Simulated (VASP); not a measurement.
# MnAlGe (base) (P4/nmm) in VASP: single point with PBEsol

Aim: the single point of MnAlGe (base) with PBEsol.

Everything below comes from runs of VASP 6.6.1. Logs are shortened: lines on timing, memory, paths and dates and some standing lists are left out, and cuts for length are marked.

## (1) The cell of the first run

It takes space group P4/nmm (No. 129, tetragonal). The conventional cell has a = 3.848 Å, b = 3.848 Å, c = 5.826 Å, α = 90.00°, β = 90.00°, γ = 90.00°. Mn (site symmetry -4m2) has 4 Ge at 2.50 Å and 4 Al at 2.58 Å and 4 Mn at 2.72 Å within 3.3 Å. Al (site symmetry 4mm) has 5 Ge at 2.52 to 2.72 Å and 4 Mn at 2.58 Å within 3.3 Å. Within 3.3 Å of Ge (site symmetry 4mm) lie 4 Mn at 2.50 Å and 5 Al at 2.52 to 2.72 Å.

## (2) Single point, PBEsol, collinear spin, ferromagnetic start

Contents of INCAR:

```
SYSTEM = MnAlGe
  ALGO = Normal
  EDIFF = 1E-6
  ENCUT = 500
  GGA = PS
  GGA_COMPAT = .False.
  ISIF = 2
  ISMEAR = -1
  ISPIN = 2
  LASPH = .True.
  LCHARG = .False.
  LMAXMIX = 4
  LORBIT = 11
  LREAL = .False.
  LWAVE = .False.
  MAGMOM = 1.92 1.92 0 0 0 0
  NBANDS = 43
  NELM = 200
  PREC = Accurate
  SIGMA = 0.05
```

Contents of KPOINTS:

```
k-points
0
Gamma
  10 10 6
  0 0 0
```

Contents of POSCAR:

```
MnAlGe
1.0
    3.8482480814      0.0000000000      0.0000000000
    0.0000000000      3.8482480814      0.0000000000
    0.0000000000      0.0000000000      5.8261615285
Mn Al Ge
2 2 2
Direct
    0.0000000000      0.0000000000      0.0000000000
    0.5000000000      0.5000000000      0.0000000000
    0.5000000000      0.0000000000      0.7062331759
    0.0000000000      0.5000000000      0.2937668241
    0.5000000000      0.0000000000      0.2737365411
    0.0000000000      0.5000000000      0.7262634589
```

Potentials or basis: VASP PAW PBE potentials, release 64 (Mn_pv, Al, Ge_d).

On the command line:

```console
cat potpaw_PBE.64/Mn_pv/POTCAR potpaw_PBE.64/Al/POTCAR potpaw_PBE.64/Ge_d/POTCAR > POTCAR
mpirun -np 1 vasp_std > vasp.out
```

OUTCAR:

```text
SYSTEM = MnAlGe
   EDIFF = 1E-6
   ENCUT = 500
   GGA = PS
   ISIF = 2
   ISMEAR = -1
   ISPIN = 2
   LASPH = .True.
   LORBIT = 11
   LREAL = .False.
   NELM = 200
   PREC = Accurate

 ion  position               nearest neighbor table
   1  0.000  0.000  0.000-   5 2.50   6 2.50   6 2.50   5 2.50   4 2.58   3 2.58   3 2.58   4 2.58
                             2 2.72   2 2.72   2 2.72   2 2.72
   2  0.500  0.500  0.000-   5 2.50   6 2.50   5 2.50   6 2.50   3 2.58   3 2.58   4 2.58   4 2.58
                             1 2.72   1 2.72   1 2.72   1 2.72
   3  0.500  0.000  0.706-   5 2.52   2 2.58   1 2.58   2 2.58   1 2.58   6 2.72   6 2.72   6 2.72
                             6 2.72
   4  0.000  0.500  0.294-   6 2.52   2 2.58   1 2.58   1 2.58   2 2.58   5 2.72   5 2.72   5 2.72
                             5 2.72
   5  0.500  0.000  0.274-   1 2.50   2 2.50   2 2.50   1 2.50   3 2.52   4 2.72   4 2.72   4 2.72
                             4 2.72
   6  0.000  0.500  0.726-   1 2.50   2 2.50   1 2.50   2 2.50   4 2.52   3 2.72   3 2.72   3 2.72
                             3 2.72

  LATTYP: Found a simple tetragonal cell.
 ALAT       =     3.8482480814
 C/A-ratio  =     1.5139776348

  Lattice vectors:

 A1 = (   3.8482480814,   0.0000000000,   0.0000000000)
 A2 = (   0.0000000000,   3.8482480814,   0.0000000000)
 A3 = (   0.0000000000,   0.0000000000,   5.8261615285)

Analysis of symmetry for initial positions (statically):
=====================================================================
 Subroutine PRICEL returns:
 Original cell was already a primitive cell.

 Routine SETGRP: Setting up the symmetry group for a
 simple tetragonal supercell.

 Subroutine GETGRP returns: Found 16 space group operations
 (whereof  8 operations were pure point group operations)
 out of a pool of 16 trial point group operations.

The static configuration has the point symmetry D_2d.
 The point group associated with its full space group is D_4h.

Analysis of symmetry for dynamics (positions and initial velocities):
=====================================================================
 Subroutine PRICEL returns:
 Original cell was already a primitive cell.

 Routine SETGRP: Setting up the symmetry group for a
 simple tetragonal supercell.

 Subroutine GETGRP returns: Found 16 space group operations
 (whereof  8 operations were pure point group operations)
 out of a pool of 16 trial point group operations.

The dynamic configuration has the point symmetry D_2d.
 The point group associated with its full space group is D_4h.

Analysis of structural, dynamic, and magnetic symmetry:
=====================================================================
 Subroutine PRICEL returns:
 Original cell was already a primitive cell.
[... 158 lines left out ...]
  ext. energy  EPLUGINS =         0.00000000
  ---------------------------------------------------
  free energy    TOTEN  =       -38.84742714 eV

  energy without entropy =      -38.81904867  energy(sigma->0) =      -38.83323791

 E-fermi :   8.7770     XC(G=0): -11.9159

 val. band max:        8.7762360156   @ k =   0.3000   0.1000   0.1667
 cond. band min:       8.7935281112   @ k =   0.2000   0.0000   0.5000
 fundamental gap:      0.0172920956
 Fermi energy:         8.7769718981

 spin component 1

 k-point     1 :       0.0000    0.0000    0.0000
  band No.  band energies     occupation
      1     -40.0358      1.00000
      2     -40.0358      1.00000
      3     -39.8892      1.00000
      4     -39.8892      1.00000
      5     -39.8603      1.00000
      6     -39.8239      1.00000
[... 1069 lines left out ...]
     41      14.7154      0.00000
     42      15.2854      0.00000

 [... further k-points ...]

 spin component 2

 k-point     1 :       0.0000    0.0000    0.0000
  band No.  band energies     occupation
      1     -38.1653      1.00000
      2     -38.1653      1.00000
      3     -38.0453      1.00000
      4     -38.0056      1.00000
      5     -38.0056      1.00000
      6     -38.0054      1.00000
[... 1069 lines left out ...]
     41      15.0609      0.00000
     42      15.6653      0.00000

 [... further k-points ...]

 [bands above 42 left out]

------------------------ aborting loop because EDIFF is reached ----------------------------------------

  FORCE on cell =-STRESS in cart. coord.  units (eV):
  Direction    XX          YY          ZZ          XY          YZ          ZX
  --------------------------------------------------------------------------------------
  -------------------------------------------------------------------------------------
  Total        0.0174459      0.0174459      0.0127867      0.0000000      0.0000000      0.0000000
  in kB        0.3239629      0.3239629      0.2374433      0.0000000      0.0000000      0.0000000
  external PRESSURE =       0.2951230 kB  Pullay stress =       0.0000000 kB

 VOLUME and BASIS-vectors are now :
 -----------------------------------------------------------------------------
  energy-cutoff  :      500.00
  volume of cell :       86.28
      direct lattice vectors                 reciprocal lattice vectors
     3.848248081  0.000000000  0.000000000     0.259858507  0.000000000  0.000000000
     0.000000000  3.848248081  0.000000000     0.000000000  0.259858507  0.000000000
     0.000000000  0.000000000  5.826161529     0.000000000  0.000000000  0.171639594

 POSITION                                       TOTAL-FORCE (eV/Angst)
 -----------------------------------------------------------------------------------
      0.00000      0.00000      0.00000         0.000000      0.000000      0.000000
      1.92412      1.92412      0.00000         0.000000      0.000000      0.000000
      1.92412      0.00000      4.11463         0.000000      0.000000     -0.007430
      0.00000      1.92412      1.71153         0.000000     -0.000000      0.007430
      1.92412      0.00000      1.59483        -0.000000      0.000000      0.013536
      0.00000      1.92412      4.23133         0.000000      0.000000     -0.013536
 -----------------------------------------------------------------------------------
    total drift:                                0.000000      0.000000      0.000000

  FREE ENERGIE OF THE ION-ELECTRON SYSTEM (eV)
  ---------------------------------------------------
  free  energy   TOTEN  =       -38.8474271428 eV

  energy  without entropy=      -38.8190486727  energy(sigma->0) =      -38.83323791

 total charge

# of ion       s       p       d       tot
------------------------------------------
    1        0.322   6.338   5.243  11.902
    2        0.322   6.338   5.243  11.902
    3        0.413   0.376   0.000   0.789
    4        0.413   0.376   0.000   0.789
    5        1.108   1.339  10.069  12.516
    6        1.108   1.339  10.069  12.516
--------------------------------------------------
tot          3.685  16.105  30.624  50.415

 magnetization (x)

# of ion       s       p       d       tot
------------------------------------------
    1        0.010   0.023   1.758   1.791
    2        0.010   0.023   1.758   1.791
    3       -0.010  -0.006   0.000  -0.016
    4       -0.010  -0.006   0.000  -0.016
    5       -0.006  -0.054   0.008  -0.052
    6       -0.006  -0.054   0.008  -0.052
--------------------------------------------------
tot         -0.013  -0.075   3.533   3.445
```

stdout:

```text
POSCAR found type information on POSCAR MnAlGe
 POSCAR found :  3 types and       6 ions
 scaLAPACK will be used
 -----------------------------------------------------------------------------
|                                                                             |
|                                                                             |
|     You enforced a specific xc type in the INCAR file but a different       |
|     I HOPE YOU KNOW WHAT YOU ARE DOING!                                     |
|                                                                             |
 -----------------------------------------------------------------------------

 LDA part: xc-table for (Slater+PW92), standard interpolation
 POSCAR, INCAR and KPOINTS ok, starting setup
 FFT: planning ... GRIDC
 FFT: planning ... GRID_SOFT
 FFT: planning ... GRID
 WAVECAR not read
 entering main loop
```

It took 16 min on 1 thread of Intel Xeon 8259CL, shared host; peak memory 0.51 GiB.

Results:

```yaml
Free_energy: -38.8474 eV
Pressure: 0.0 GPa
Largest_force: 0.014 eV/Å
Net_moment: 3.54 μB per cell
Site_moments: Mn +1.79; Al -0.02; Ge -0.05 μB
Valence_electrons_inside_the_program's_atomic_spheres: Mn 11.90; Al 0.79; Ge 12.52
```

Forces on the atoms (eV/Å):
```
Mn   0.000  0.000  0.000
Mn   0.000  0.000  0.000
Al   0.000  0.000 -0.007
Al   0.000  0.000  0.007
Ge   0.000  0.000  0.014
Ge   0.000  0.000 -0.014
```

Caveat: the PAW data sets were made with another functional, which shifts forces and pressure a little.
